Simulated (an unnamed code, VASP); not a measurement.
# AlGaN2 (P3m1) in two plane-wave programs, part 2 of 2

Wanted: the spread between two codes on one cell, functional and k mesh. The cell is taken from a series of runs on this material, whose earlier steps may have relaxed, scaled, displaced or heated it; both programs get it as it stands.

VASP 6.6.1 and the unnamed code.

So far: The starting structure; VASP: relaxation of cell and atoms, r2SCAN.

## (3) the unnamed code: relaxation of cell and atoms, r2SCAN

Level of this step: the unnamed code beside VASP: Kohn-Sham DFT, plane waves, r2SCAN (unnamed code).

The unnamed code runs on its PAW soft_1 files.

The same cell, functional, mesh and smearing now go to the unnamed code.

File input.yaml:

```yaml
crystal:
  lattice:
    - [3.1452826, 0.0, 0.0]
    - [-1.5726413, 2.7238947, 0.0]
    - [0.0, 0.0, 5.0968937]
  atoms:
    - { symbol: Al, position: [0.0, 0.0, 0.99926377] }
    - { symbol: Ga, position: [0.66666667, 0.33333333, 0.49717421] }
    - { symbol: "N", position: [0.66666667, 0.33333333, 0.11180364] }
    - { symbol: "N", position: [0.0, 0.0, 0.62815839] }
basis:
  ecutwfc: 500
  xc_grid: 2
hamiltonian:
  xc: r2scan
  pseudopotentials: { kind: paw, paw: { folder: soft_1 } }
kpoints:
  mp_grid: { grid: [10, 10, 5] }
scf:
  occupations: { method: fermi_dirac, width: 0.01 }
  max_iter: 150
output:
  forces: true
  stress: true
relax:
  f_tol: 0.01
  max_steps: 60
  cell: {}
checkpoint:
  write: "../r2scan.run"
  compress: false
  write_wavefunctions: false
  write_every: 100000
```

Started as:

```console
$ dft run input.yaml --threads 4 --pin off --max-ram 6594MiB --backend cpu --events-out ev --progress --plain --runs-dir out
```

Numbers of over 12 decimals in the logs are rounded to 6 here.

Log:

```text
Engine: dft, aarch64-unknown-linux-gnu
Pseudopotentials: kind: paw
Pseudopotential: Al, paw, valence charge 3, recommended cutoff 500 eV (meta_gga), soft_1/Al.paw
Pseudopotential: Ga, paw, valence charge 13, recommended cutoff 500 eV (meta_gga), soft_1/Ga.paw
Pseudopotential: N, paw, valence charge 5, recommended cutoff 500 eV (meta_gga), soft_1/N.paw
Functional definition: r2SCAN
  parameter k0 = 0.174
  parameter k1 = 0.065
  parameter a1 = 4.9479
  exchange = r2scan_x(k0 = k0, k1 = k1, a1 = a1)
  correlation = r2scan_c
Crystal: 4 atoms, lattice volume = 43.667 Å³
Basis set: ecut = 500 eV, 1099 PW (Γ), exchange–correlation on 48×48×80 points (8 copies of the dense FFT grid, shifted against one another)
Bands: 17, of which v1, the nominal top of the filled ones, is band 13 counted from 1 (12 counted from 0)
Symmetry: 6 space group operations
Space group: P3m1 (ITA 156), of the structure as read, at distance tolerance 3.5e-5 Å
k-points: 58 of 500 (time reversal used)
Non-local potential: Al, projectors of the file, l = 0: 2, l = 1: 2, l = 2: 1
Non-local potential: Ga, projectors of the file, l = 0: 2, l = 1: 2, l = 2: 3, l = 3: 1
Non-local potential: N, projectors of the file, l = 0: 2, l = 1: 2, l = 2: 1
PAW form: soft (Blöchl's): semilocal exchange-correlation on the pseudo side does not see the compensation charge
PAW frozen core: Al, regenerated for the run's functional (the file was generated under x = pbe(κ = 0.804, μ = 0.219515), c = pbe(β = 0.066725))
PAW frozen core: Ga, regenerated for the run's functional (the file was generated under x = pbe(κ = 0.804, μ = 0.219515), c = pbe(β = 0.066725))
PAW frozen core: N, regenerated for the run's functional (the file was generated under x = pbe(κ = 0.804, μ = 0.219515), c = pbe(β = 0.066725))
PAW one-centre angular grid: Al, 302 points (default); XC on 160 Gauss nodes
PAW one-centre angular grid: Ga, 590 points (default); XC on 160 Gauss nodes
PAW one-centre angular grid: N, 302 points (default); XC on 160 Gauss nodes
Initial density: superposition of atomic densities (chi_scale 0.1, normalization cell, long waves kept (reshape's long-wave potential 0.13 eV rms))
Initial wavefunctions: pseudopotential atomic-orbital guess
Functional: x = r2scan, c = r2scan; τ floored in thin density (d = 2e-4 eV/Å³)
SCF iter   1: F=—  HF=-5106.297015 eV  |F-HF|=—  |Δ(HF+E_count)|=         —  Δρ=1.28e-1  dr2=6.75e0  dr2_τ=7.72e-1  ethr=3.10e-3  ⟨swp⟩=5.6  Hψ=4902  notcnv=0
preconditioner: auto → none  [insulator: Δε(μ)=4.057 eV  Ē_g=17.498 eV  σ=0.010 eV  W_gap=1.00  n_scr=10 (ndim 8)  ℏωp=28.7 eV  f_vac=0.000  D(μ)=0.00/eV (n_scr^D=0)  ε∞_Penn≈3.7]
SCF iter   2: F=—  HF=-5104.909770 eV  |F-HF|=—  |Δ(HF+E_count)|=    1.39e0  Δρ=5.88e-2  dr2=7.35e-1  dr2_τ=2.62e-1  ethr=3.10e-3  ⟨swp⟩=3.0  Hψ=2661  notcnv=0
SCF iter   3: F=—  HF=-5104.851880 eV  |F-HF|=—  |Δ(HF+E_count)|=   5.79e-2  Δρ=2.24e-2  dr2=1.19e-1  dr2_τ=8.57e-3  ethr=2.83e-3  ⟨swp⟩=2.1  Hψ=1648  notcnv=0
SCF iter   4: F=—  HF=-5104.854225 eV  |F-HF|=—  |Δ(HF+E_count)|=   2.34e-3  Δρ=9.37e-3  dr2=2.65e-2  dr2_τ=6.19e-4  ethr=4.57e-4  ⟨swp⟩=2.0  Hψ=2203  notcnv=0
SCF iter   5: F=—  HF=-5104.844678 eV  |F-HF|=—  |Δ(HF+E_count)|=   9.55e-3  Δρ=1.40e-3  dr2=5.35e-4  dr2_τ=3.76e-5  ethr=1.02e-4  ⟨swp⟩=2.2  Hψ=1895  notcnv=0
SCF iter   6: F=—  HF=-5104.844618 eV  |F-HF|=—  |Δ(HF+E_count)|=   5.94e-5  Δρ=2.84e-4  dr2=4.09e-5  dr2_τ=1.51e-6  ethr=2.06e-6  ⟨swp⟩=2.0  Hψ=1907  notcnv=0
SCF iter   7: F=—  HF=-5104.844622 eV  |F-HF|=—  |Δ(HF+E_count)|=   3.83e-6  Δρ=1.25e-4  dr2=7.31e-6  dr2_τ=1.99e-7  ethr=1.57e-7  ⟨swp⟩=2.0  Hψ=1324  notcnv=0
SCF iter   8: F=—  HF=-5104.844622 eV  |F-HF|=—  |Δ(HF+E_count)|=   5.26e-7  Δρ=2.49e-5  dr2=2.76e-7  dr2_τ=3.25e-8  ethr=2.81e-8  ⟨swp⟩=2.0  Hψ=1450  notcnv=0
SCF iter   9: F=-5104.844622 eV  HF=-5104.844622 eV  |F-HF|=6.40e-9  |Δ(HF+E_count)|=   4.41e-8  Δρ=9.79e-6  dr2=2.40e-8  dr2_τ=2.76e-9  ethr=3.85e-10  ⟨swp⟩=4.0  Hψ=3288  notcnv=0
SCF 1 converged in 9 iterations: F = -5104.844622 eV  dr2 = 2.40e-8
  greatest PAW one-centre occupation: 0.994 electrons in one spin orbital (limit 2), on the Ga atom at site 1 (counted from 0), in its partial waves of l = 2
relax step   1: F+E_penalty+E_count = -5104.84462166 eV  Δ(F+E_penalty+E_count) = +0.000e0 eV  max|allowed force component| = 8.095e-2 eV/Å  Δτ_max = 0.0000 Å  P = -0.407 GPa  Ω = 43.667 Å³  (9 SCF iters, dr2 threshold 1.00e-7 eV, accepted)
[...]
relax step   2: F+E_penalty+E_count = -5104.84488832 eV  Δ(F+E_penalty+E_count) = -2.667e-4 eV  max|allowed force component| = 3.299e-2 eV/Å  Δτ_max = 0.0018 Å  P = -0.163 GPa  Ω = 43.616 Å³  energy of the carried Pulay correction = +2.404e-5 eV  (4 SCF iters, dr2 threshold 4.00e-7 eV, accepted)
[...]
relax step   3: F+E_penalty+E_count = -5104.84494829 eV  Δ(F+E_penalty+E_count) = -5.997e-5 eV  max|allowed force component| = 7.197e-3 eV/Å  Δτ_max = 0.0010 Å  P = +0.003 GPa  Ω = 43.580 Å³  energy of the carried Pulay correction = +4.057e-5 eV  (5 SCF iters, dr2 threshold 9.61e-8 eV, accepted)
[...]
relax step   4: F+E_penalty+E_count = -5104.84492010 eV  Δ(F+E_penalty+E_count) = +2.818e-5 eV  max|allowed force component| = 7.210e-3 eV/Å  Δτ_max = 0.0000 Å  P = +0.003 GPa  Ω = 43.580 Å³  stress off target by 4.13e-2 GPa  SCF on the basis re-selected at this cell (its energy is not comparable with the rows above)  (4 SCF iters)
basis re-selected at this cell: Δ(F+E_penalty+E_count) = +2.818e-5 eV, ΔP = -0.000 GPa vs the last step (what re-selecting the basis moved, of the pressure what is left beyond the Pulay correction that the steps carried, after the strain that the cell walked since its last selection, with what the two solves' SCF thresholds leave and, on support functions, any second-order correction that the steps lacked; it is no m [...]
SCF converged after 4 iterations
Free energy (F): -5104.844920 eV
Harris-Foulkes:  -5104.844920 eV  (|F-HF|=2.09e-11)
Internal energy: -5104.844920 eV  (E = F + TS)
E sigma→0 (E₀):  -5104.844920 eV
Fermi energy:    10.005786 eV
--- Per-component energies (eV) ---
  E_band       = -11.501994
  E_kinetic    = 398.315829
  E_local      = -2012.743494  (includes V_loc(G=0)·N_el)
  E_nonlocal   = -9.426901
  E_hartree    = 1166.744103
  E_xc         = -212.177068
  E_vxc        = -257.954040  (∫ρ·V_xc dr)
  E_paw        = -2746.595387  (= ΣΔE_a)
  E_vpaw       = -477.103453  (= ΣTr[D̂ρ^β])
  E_aug_tail   = 0.000022  (compensation charges beyond the density's cutoff)
  E_vtau       = 13.921785  (kinetic-family band-sum trace: ∫τ·v_τ [+ j·A + Jᵃ·Aᵃ] dr)
  E_ewald      = -1688.189720
  E_core_change = -0.772303  (= ΣΔE_core)
  E_smearing   = -0.000000  (= −TS)
  E_closure    = 0.000000  (closes the sum)
  Σ components = -5104.844920   (vs F -5104.844920, Δ=0.00e0)
--- Forces (eV/Å), atoms counted from 1 ---
  atom   1  Al    -0.00000000    -0.00000000     0.00668654
  atom   2  Ga    -0.00000000    -0.00000000     0.00285582
  atom   3  N      0.00000000     0.00000000    -0.00556145
  atom   4  N     -0.00000000    -0.00000000    -0.00607472
  max |Σ_I F_I| component: 2.09e-3 eV/Å
--- Stress (GPa, compression-positive) ---
       -0.016739       0.000000      -0.000000
        0.000000      -0.016739       0.000000
       -0.000000       0.000000       0.041304
  P = ⅓ Tr σ = 0.0026 GPa (0.026 kbar)
--- Relaxed structure (3 steps of the walk, 3 accepted, 1 SCFs on fresh bases) ---
  F+E_penalty+E_count = -5104.84492010 eV   max|allowed force component| = 7.210e-3 eV/Å   (the final SCF, on the basis selected at the relaxed cell)
  cell:  # Å, volume = 43.5805 Å³
    - [3.143401, 0, 0]
    - [-1.571700, 2.722265, -1.401095538759228e-19]
    - [0, -2.621700138237438e-19, 5.092859]
  atoms:
    - { symbol: Al, position: [-9.251645720908113e-18, -1.8503291235021073e-17, 0.999270] }
    - { symbol: Ga, position: [0.666667, 0.333333, 0.497319] }
    - { symbol: N, position: [0.666667, 0.333333, 0.112210] }
    - { symbol: N, position: [-9.271149970867532e-18, -1.8542299734939914e-17, 0.627601] }
```

It took 8.4 s on 4 threads of Arm Neoverse V1, shared host; peak memory 0.43 GiB.

Reading the cycles: dr2 is the Hartree energy of the density residual (eV), the measure of convergence; HF is the Harris–Foulkes estimate of the energy, which meets the free energy F at convergence.

## (4) Differences

Known differences besides the potentials themselves: VASP keeps PBE cores, the unnamed code makes them for the functional; the cutoff is 500 eV in the unnamed code and 660 eV in VASP; the unnamed code adds a Pulay correction to the stress that steers its cell, VASP none. Total energies have different zeros and are not compared.

Both answers:

```csv
quantity,unnamed code,VASP,difference
volume (Å³),43.58,43.67,-0.20 %
"edge a after relaxation, in the typed setting (Å)",3.143,3.145,-0.05 %
"edge c after relaxation, in the typed setting (Å)",5.093,5.098,-0.10 %
```

## (5) What came out

```
difference in volume (relaxation of cell and atoms, r2SCAN) : -0.20 %
```

In words: The difference in volume is -0.20 % (relaxation of cell and atoms, r2SCAN), within the 1.2 % picked in this series as the mark of a large difference, as far as the stopping tolerances let one tell. How closely two codes agree says nothing of how well the functional describes the real material.

[Lines on the potential files, build, host, timing and source positions are cut from VASP's logs without a mark.]

[Logs are printed without paths, hosts, clocks, repeated set-up lines and the standing remarks that a program may print on its own settings, such as how far it seeks lower states.]

[Hosts, paths, dates, database ids (printed as entryN), source tags and the programs' standing remarks are cut or masked in the printed files.]

[VASP runs that did not converge can be left out without a line of their own.]
